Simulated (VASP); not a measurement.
# ZrO2: what each functional gives, and what it costs, part 3 of 5

Wanted: bands and gap of ZrO2 from one functional after another. The start is a cell from a database of measured crystal structures.

VASP 6.6.1, plane waves and PAW; the level of theory is named at each step.

So far, least gap on mesh and path (eV): step 2 (bands, level LDA, k 3×3×3) 3.58; step 3 (bands, level PBE, k 3×3×3) 3.70; step 4 (bands, level r2SCAN, k 3×3×3) 4.19.

### 5. Bands with TB-mBJ, k 3×3×3

This step: TB-mBJ; plane waves and PAW (Zr_sv, O) (VASP 6.6.1).

TB-mBJ is a local potential fitted to gaps: it costs far less than a hybrid but gives no energy.

Contents of INCAR:

```
SYSTEM = ZrO2
PREC = Accurate
ENCUT = 520
EDIFF = 1E-06
NELM = 150
ISMEAR = 0
SIGMA = 0.02
LREAL = .FALSE.
ALGO = Normal
METAGGA = MBJ
LASPH = .TRUE.
NBANDS = 76
LORBIT = 11
LWAVE = .FALSE.
LCHARG = .FALSE.
KPAR = 2
NCORE = 4
```

Contents of POSCAR:

```
ZrO2
1.0
    5.1462000000      0.0000000000      0.0000000000
    0.0000000000      5.2082000000      0.0000000000
   -0.8543355407      0.0000000000      5.2463940982
Zr O
4 8
Direct
    0.2754000000      0.0395000000      0.2083000000
    0.7246000000      0.5395000000      0.2917000000
    0.7246000000      0.9605000000      0.7917000000
    0.2754000000      0.4605000000      0.7083000000
    0.0700000000      0.3317000000      0.3447000000
    0.9300000000      0.8317000000      0.1553000000
    0.9300000000      0.6683000000      0.6553000000
    0.0700000000      0.1683000000      0.8447000000
    0.4496000000      0.7569000000      0.4792000000
    0.5504000000      0.2569000000      0.0208000000
    0.5504000000      0.2431000000      0.5208000000
    0.4496000000      0.7431000000      0.9792000000
```

Contents of KPOINTS:

```
Automatic mesh
0
Gamma
3 3 3
0 0 0
```

Contents of KPOINTS_OPT:

```
Line mode
12
Line-mode
Reciprocal
  0.00000000   0.00000000   0.00000000 GAMMA
  0.00000000   0.00000000   0.50000000 Y

  0.00000000   0.00000000   0.50000000 Y
 -0.43339257   0.00000000   0.57194875 H

 -0.43339257   0.00000000   0.57194875 H
 -0.50000000   0.00000000   0.50000000 C

 -0.50000000   0.00000000   0.50000000 C
 -0.50000000   0.50000000   0.50000000 E

 -0.50000000   0.50000000   0.50000000 E
 -0.56660743   0.50000000   0.42805125 M1

 -0.56660743   0.50000000   0.42805125 M1
 -0.50000000   0.50000000   0.00000000 A

 -0.50000000   0.50000000   0.00000000 A
 -0.50000000   0.00000000   0.00000000 X

 -0.50000000   0.00000000   0.00000000 X
 -0.56660743   0.00000000   0.42805125 H1

 -0.43339257   0.50000000   0.57194875 M
  0.00000000   0.50000000   0.50000000 D

  0.00000000   0.50000000   0.50000000 D
  0.00000000   0.50000000   0.00000000 Z

  0.00000000   0.00000000   0.50000000 Y
  0.00000000   0.50000000   0.50000000 D
```

The projector-augmented-wave data sets are Zr_sv and O (PBE family, release 64).

Started as:

```bash
> mpirun -np 8 vasp_std
```

Log:

```text
[... set-up lines as in an earlier step ...]
 entering main loop
       N       E                     dE             d eps       ncg     rms          rms(c)
DAV:   1     0.171072808429E+04    0.17107E+04   -0.52278E+04  1520   0.129E+03
DAV:   2     0.768685290987E+03   -0.94204E+03   -0.88315E+03  1716   0.385E+02
DAV:   3     0.693471476932E+03   -0.75214E+02   -0.74314E+02  2032   0.978E+01
DAV:   4     0.685844317565E+03   -0.76272E+01   -0.75429E+01  2512   0.218E+01
[...]
DAV:  57     0.708067129674E+03   -0.24630E-05   -0.13656E-11   796   0.184E-05    0.511E-06
DAV:  58     0.708067131510E+03    0.18362E-05   -0.33930E-12   796   0.111E-05    0.357E-06
DAV:  59     0.708067131424E+03   -0.86344E-07   -0.33361E-12   796   0.590E-06
   1 F= 0.70806713E+03 E0= 0.70806713E+03  d E =-.305249E-47
 Start KPOINTS_OPT (optional k-point list driver)
k-point batch [1-10\132]
       N       E                     dE             ncg
DAV:   1     0.232054700372E+04   -0.39536E+04     1520
DAV:   2    -0.703954894722E+04   -0.93601E+04     1732
DAV:   3    -0.766857314725E+04   -0.62902E+03     1968
DAV:   4    -0.772872252464E+04   -0.60149E+02     2512
DAV:   5    -0.773106339487E+04   -0.23409E+01     1880
DAV:   6    -0.773109714298E+04   -0.33748E-01     2224
DAV:   7    -0.773109842081E+04   -0.12778E-02     1984
DAV:   8    -0.773109843568E+04   -0.14875E-04     1696
DAV:   9    -0.773109843630E+04   -0.62272E-06     1256
[...]
k-point batch [131-132\132]
       N       E                     dE             ncg
DAV:   1     0.165026192695E+05   -0.43595E+04      304
DAV:   2     0.146209755828E+05   -0.18816E+04      356
DAV:   3     0.144911257500E+05   -0.12985E+03      404
DAV:   4     0.144816820422E+05   -0.94437E+01      488
DAV:   5     0.144813705560E+05   -0.31149E+00      368
DAV:   6     0.144813669378E+05   -0.36182E-02      432
DAV:   7     0.144813668224E+05   -0.11541E-03      400
DAV:   8     0.144813668214E+05   -0.10627E-05      312
DAV:   9     0.144813668213E+05   -0.33746E-07      208
```

Wall time 2.9 min (8 MPI ranks of AMD EPYC 9R14 (Zen 4), shared host); peak memory 1.6 GiB; 20 min of CPU time.

From OUTCAR (step 5):

```text
  Total      -98.6396048    -99.9928363    -98.1727991      0.0000000      0.0000000     -2.3010913
  in kB    -1123.8974394  -1139.3161281  -1118.5786648      0.0000000      0.0000000    -26.2185829
  external PRESSURE =   -1127.2640774 kB  Pullay stress =       0.0000000 kB

 POSITION                                       TOTAL-FORCE (eV/Angst)
 -----------------------------------------------------------------------------------
      1.23931      0.20572      1.09282         1.137365     -0.158427      0.251510
      3.47973      2.80982      1.53037        -1.137365     -0.158427     -0.251510
      3.05256      5.00248      4.15357        -1.137365      0.158427     -0.251510
      0.81214      2.39838      3.71602         1.137365      0.158427      0.251510
      0.06574      1.72756      1.80843        -0.058989      0.065535     -0.146887
      4.65329      4.33166      0.81477         0.058989      0.065535      0.146887
      4.22612      3.48064      3.43796         0.058989     -0.065535      0.146887
     -0.36142      0.87654      4.43163        -0.058989     -0.065535     -0.146887
      1.90433      3.94209      2.51407        -0.241683     -0.015771      0.128290
      2.81470      1.33799      0.10912         0.241683     -0.015771     -0.128290
      2.38753      1.26611      2.73232         0.241683      0.015771     -0.128290
      1.47717      3.87021      5.13727        -0.241683      0.015771      0.128290
 -----------------------------------------------------------------------------------
    total drift:                                0.000000     -0.000000     -0.000000

  FREE ENERGIE OF THE ION-ELECTRON SYSTEM (eV)
  ---------------------------------------------------
  free  energy   TOTEN  =       708.0671314236 eV

  energy  without entropy=      708.0671314236  energy(sigma->0) =      708.06713142

[... 2 parts as in an earlier step ...]

[... 1 further part left out ...]
[key lines of the parts left out:]
E-fermi :   6.6524
```

This functional is a potential without an energy, so its energies, forces and stress mean nothing and are not read.

The electronic bands at the labelled points (eV, zero at the valence-band top; v1 is the highest filled band, c1 the lowest empty one):

```
          point     v4     v3     v2     v1    c1    c2    c3    c4
              Γ  -0.60  -0.52  -0.25   0.00  5.07  5.23  5.59  5.83
0.45 of the way  -0.60  -0.56  -0.37  -0.17  5.12  5.22  5.40  5.69
              Y  -0.77  -0.77  -0.41  -0.41  5.23  5.23  5.38  5.38
0.45 of the way  -0.82  -0.68  -0.44  -0.37  4.99  5.11  5.51  5.53
              H  -0.92  -0.65  -0.59  -0.31  4.80  4.95  5.67  5.68
0.45 of the way  -0.91  -0.74  -0.52  -0.36  4.83  4.91  5.69  5.69
              C  -0.84  -0.84  -0.44  -0.44  4.87  4.87  5.69  5.69
0.45 of the way  -0.75  -0.75  -0.56  -0.56  4.94  4.94  5.68  5.68
              E  -0.95  -0.95  -0.67  -0.67  5.16  5.16  5.54  5.54
0.45 of the way  -0.95  -0.95  -0.66  -0.66  5.16  5.16  5.55  5.55
             M1  -0.95  -0.95  -0.65  -0.65  5.16  5.16  5.56  5.56
0.45 of the way  -0.99  -0.99  -0.63  -0.63  5.22  5.22  5.54  5.54
              A  -0.92  -0.92  -0.53  -0.53  5.25  5.25  5.52  5.52
0.45 of the way  -0.85  -0.66  -0.57  -0.33  4.97  5.13  5.59  5.78
              X  -0.70  -0.52  -0.41  -0.06  4.67  5.44  5.50  5.66
0.45 of the way  -0.83  -0.73  -0.46  -0.05  4.69  5.29  5.52  5.67
             H1  -0.92  -0.65  -0.59  -0.31  4.80  4.95  5.67  5.68
      jump to M  -0.95  -0.95  -0.65  -0.65  5.16  5.16  5.56  5.56
0.45 of the way  -0.92  -0.92  -0.61  -0.61  5.14  5.14  5.67  5.67
              D  -0.80  -0.80  -0.65  -0.65  5.28  5.28  5.48  5.48
0.45 of the way  -0.79  -0.79  -0.54  -0.54  5.35  5.35  5.61  5.61
              Z  -0.76  -0.76  -0.44  -0.44  5.47  5.47  5.71  5.71
      jump to Y  -0.77  -0.77  -0.41  -0.41  5.23  5.23  5.38  5.38
0.55 of the way  -0.74  -0.74  -0.57  -0.57  5.25  5.25  5.51  5.51
              D  -0.80  -0.80  -0.65  -0.65  5.28  5.28  5.48  5.48
```

Of the projections kept (Zr, O), the largest for each band there; the rest of the weight can lie on other orbitals:

```
point      v4      v3      v2      v1       c1       c2       c3       c4
    Γ  O 0.94  O 0.95  O 0.96  O 1.00  Zr 0.97  Zr 0.99  Zr 0.94  Zr 0.93
    Y  O 0.93  O 0.93  O 0.96  O 0.96  Zr 0.90  Zr 0.90  Zr 0.96  Zr 0.96
    H  O 0.92  O 0.96  O 0.94  O 0.97  Zr 0.93  Zr 0.94  Zr 0.89  Zr 0.90
    C  O 0.94  O 0.94  O 0.96  O 0.96  Zr 0.94  Zr 0.94  Zr 0.89  Zr 0.89
    E  O 0.91  O 0.91  O 0.94  O 0.94  Zr 0.89  Zr 0.89  Zr 0.94  Zr 0.94
   M1  O 0.91  O 0.91  O 0.94  O 0.94  Zr 0.89  Zr 0.89  Zr 0.94  Zr 0.94
```

The gap is 4.67 eV, indirect, from Γ to X. Against LDA that is +1.09 eV; this run took 1.7 times the core time.

### 6. Bands with AM05, k 3×3×3

This step: AM05; plane waves and PAW (Zr_sv, O) (VASP 6.6.1).

AM05 is built from the electron gas and the surface model, and does well on lattice constants.

Contents of INCAR:

```
SYSTEM = ZrO2
PREC = Accurate
ENCUT = 520
EDIFF = 1E-06
NELM = 100
ISMEAR = 0
SIGMA = 0.02
LREAL = .FALSE.
ALGO = Normal
GGA = AM
NBANDS = 76
LASPH = .TRUE.
LORBIT = 11
LWAVE = .FALSE.
LCHARG = .FALSE.
KPAR = 2
NCORE = 4
```

POSCAR is that of step 5.

KPOINTS is that of step 5.

KPOINTS_OPT is that of step 5.

Started as:

```bash
> mpirun -np 8 vasp_std
```

Log:

```text
[banner, memory and clock lines left out]
running    8 mpi-ranks, on    1 nodes
[...]
[... a notice as in an earlier step ...]

 LDA part: xc-table for (Slater+PW92), standard interpolation
 POSCAR, INCAR and KPOINTS ok, starting setup
[...]
entering main loop
       N       E                     dE             d eps       ncg     rms          rms(c)
DAV:   1     0.880105325795E+03    0.88011E+03   -0.51989E+04  1520   0.129E+03
DAV:   2    -0.636906968799E+02   -0.94380E+03   -0.88592E+03  1692   0.384E+02
DAV:   3    -0.133699843918E+03   -0.70009E+02   -0.69298E+02  2000   0.975E+01
DAV:   4    -0.138916893147E+03   -0.52170E+01   -0.51920E+01  2296   0.191E+01
[...]
DAV:  13    -0.117507425146E+03   -0.45658E-04   -0.83801E-05  1608   0.434E-02    0.112E-02
DAV:  14    -0.117507427866E+03   -0.27198E-05   -0.62698E-06  1776   0.129E-02    0.415E-03
DAV:  15    -0.117507428181E+03   -0.31514E-06   -0.14745E-06  1320   0.548E-03
   1 F= -.11750743E+03 E0= -.11750743E+03  d E =-.127741E-14
 Start KPOINTS_OPT (optional k-point list driver)
k-point batch [1-10\132]
       N       E                     dE             ncg
DAV:   1     0.161551552803E+04   -0.46586E+04     1520
DAV:   2    -0.735737761188E+04   -0.89729E+04     1700
DAV:   3    -0.802605377977E+04   -0.66868E+03     2088
DAV:   4    -0.807716650061E+04   -0.51113E+02     2304
DAV:   5    -0.807951656346E+04   -0.23501E+01     1936
DAV:   6    -0.807953556424E+04   -0.19001E-01     2200
DAV:   7    -0.807953601948E+04   -0.45524E-03     2000
DAV:   8    -0.807953602369E+04   -0.42140E-05     1704
DAV:   9    -0.807953602383E+04   -0.13322E-06     1152
[...]
k-point batch [131-132\132]
       N       E                     dE             ncg
DAV:   1     0.163618697193E+05   -0.45003E+04      304
DAV:   2     0.145566710515E+05   -0.18052E+04      348
DAV:   3     0.144206424481E+05   -0.13603E+03      396
DAV:   4     0.144108109549E+05   -0.98315E+01      464
DAV:   5     0.144104931390E+05   -0.31782E+00      368
DAV:   6     0.144104903918E+05   -0.27471E-02      416
DAV:   7     0.144104903082E+05   -0.83608E-04      392
DAV:   8     0.144104903076E+05   -0.66168E-06      336
```

The job ended after 1.9 min (8 MPI ranks; peak memory 1.5 GiB; 13 min of CPU time).

Parts of OUTCAR (step 6):

```text
  Total       -0.6092477     -0.7131737     -0.8779480      0.0000000      0.0000000     -0.3923661
  in kB       -6.9417550     -8.1258852    -10.0033202      0.0000000      0.0000000     -4.4706101
  external PRESSURE =      -8.3569868 kB  Pullay stress =       0.0000000 kB

 POSITION                                       TOTAL-FORCE (eV/Angst)
 -----------------------------------------------------------------------------------
      1.23931      0.20572      1.09282         0.183073      0.141004      0.100619
      3.47973      2.80982      1.53037        -0.183073      0.141004     -0.100619
      3.05256      5.00248      4.15357        -0.183073     -0.141004     -0.100619
      0.81214      2.39838      3.71602         0.183073     -0.141004      0.100619
      0.06574      1.72756      1.80843        -0.098767      0.079234      0.021426
      4.65329      4.33166      0.81477         0.098767      0.079234     -0.021426
      4.22612      3.48064      3.43796         0.098767     -0.079234     -0.021426
     -0.36142      0.87654      4.43163        -0.098767     -0.079234      0.021426
      1.90433      3.94209      2.51407         0.019060      0.032573     -0.024371
      2.81470      1.33799      0.10912        -0.019060      0.032573      0.024371
      2.38753      1.26611      2.73232        -0.019060     -0.032573      0.024371
      1.47717      3.87021      5.13727         0.019060     -0.032573     -0.024371
 -----------------------------------------------------------------------------------
    total drift:                                0.000000     -0.000000     -0.000000

  FREE ENERGIE OF THE ION-ELECTRON SYSTEM (eV)
  ---------------------------------------------------
  free  energy   TOTEN  =      -117.5074281811 eV

  energy  without entropy=     -117.5074281811  energy(sigma->0) =     -117.50742818

[... 2 parts as in an earlier step ...]

[... 1 further part left out ...]
[key lines of the parts left out:]
E-fermi :   5.9073
```

The electronic bands at the labelled points (eV, zero at the valence-band top; v1 is the highest filled band, c1 the lowest empty one):

```
          point     v4     v3     v2     v1    c1    c2    c3    c4
              Γ  -0.59  -0.48  -0.18   0.00  4.01  4.35  4.66  4.93
0.45 of the way  -0.65  -0.52  -0.33  -0.20  4.08  4.36  4.45  4.84
              Y  -0.71  -0.71  -0.45  -0.45  4.27  4.27  4.51  4.51
0.45 of the way  -0.79  -0.68  -0.49  -0.35  4.00  4.16  4.61  4.66
              H  -0.96  -0.72  -0.59  -0.32  3.79  3.95  4.82  4.90
0.45 of the way  -0.95  -0.79  -0.55  -0.38  3.82  3.91  4.86  4.90
              C  -0.89  -0.89  -0.46  -0.46  3.86  3.86  4.88  4.88
0.45 of the way  -0.76  -0.76  -0.60  -0.60  3.92  3.92  4.81  4.81
              E  -1.00  -1.00  -0.68  -0.68  4.11  4.11  4.63  4.63
0.45 of the way  -0.99  -0.99  -0.68  -0.68  4.12  4.12  4.64  4.64
             M1  -0.98  -0.98  -0.67  -0.67  4.13  4.13  4.66  4.66
0.45 of the way  -1.00  -1.00  -0.66  -0.66  4.23  4.23  4.63  4.63
              A  -0.88  -0.88  -0.55  -0.55  4.31  4.31  4.62  4.62
0.45 of the way  -0.91  -0.62  -0.60  -0.39  4.00  4.18  4.68  4.89
              X  -0.65  -0.55  -0.42  -0.08  3.65  4.55  4.60  4.76
0.45 of the way  -0.81  -0.75  -0.47  -0.05  3.67  4.33  4.64  4.81
             H1  -0.96  -0.72  -0.59  -0.32  3.79  3.95  4.82  4.90
      jump to M  -0.98  -0.98  -0.67  -0.67  4.13  4.13  4.66  4.66
0.45 of the way  -0.92  -0.92  -0.61  -0.61  4.16  4.16  4.75  4.75
              D  -0.89  -0.89  -0.62  -0.62  4.37  4.37  4.51  4.51
0.45 of the way  -0.78  -0.78  -0.52  -0.52  4.45  4.45  4.67  4.67
              Z  -0.81  -0.81  -0.40  -0.40  4.54  4.54  4.88  4.88
      jump to Y  -0.71  -0.71  -0.45  -0.45  4.27  4.27  4.51  4.51
0.55 of the way  -0.74  -0.74  -0.59  -0.59  4.29  4.29  4.63  4.63
              D  -0.89  -0.89  -0.62  -0.62  4.37  4.37  4.51  4.51
```

Of the projections kept (Zr, O), the largest for each band there; the rest of the weight can lie on other orbitals:

```
point      v4      v3      v2      v1       c1       c2       c3       c4
    Γ  O 0.92  O 0.94  O 0.96  O 1.00  Zr 0.96  Zr 0.98  Zr 0.88  Zr 0.91
    Y  O 0.92  O 0.92  O 0.95  O 0.95  Zr 0.84  Zr 0.84  Zr 0.95  Zr 0.95
    H  O 0.91  O 0.96  O 0.92  O 0.96  Zr 0.88  Zr 0.90  Zr 0.84  Zr 0.85
    C  O 0.93  O 0.93  O 0.95  O 0.95  Zr 0.89  Zr 0.89  Zr 0.84  Zr 0.84
    E  O 0.88  O 0.88  O 0.93  O 0.93  Zr 0.84  Zr 0.84  Zr 0.92  Zr 0.92
   M1  O 0.89  O 0.89  O 0.93  O 0.93  Zr 0.84  Zr 0.84  Zr 0.92  Zr 0.92
```

The gap is 3.65 eV, indirect, from Γ to X. Against LDA that is +0.07 eV; the cost is about the same.

[end of part 3 of 5]

[Lines on the potential files, build, host, timing and source positions are cut from VASP's logs without a mark.]

[Logs are printed without paths, hosts, clocks, repeated set-up lines and the standing remarks that a program may print on its own settings, such as how far it seeks lower states.]

[Hosts, paths, dates, database ids (printed as entryN), source tags and the programs' standing remarks are cut or masked in the printed files.]

[A measured line is paired with the nearest computed mode of its activity, which favours agreement.]

[In band tables of VASP the shares of atoms and orbitals are scaled to a sum of 1 inside the atoms' spheres.]
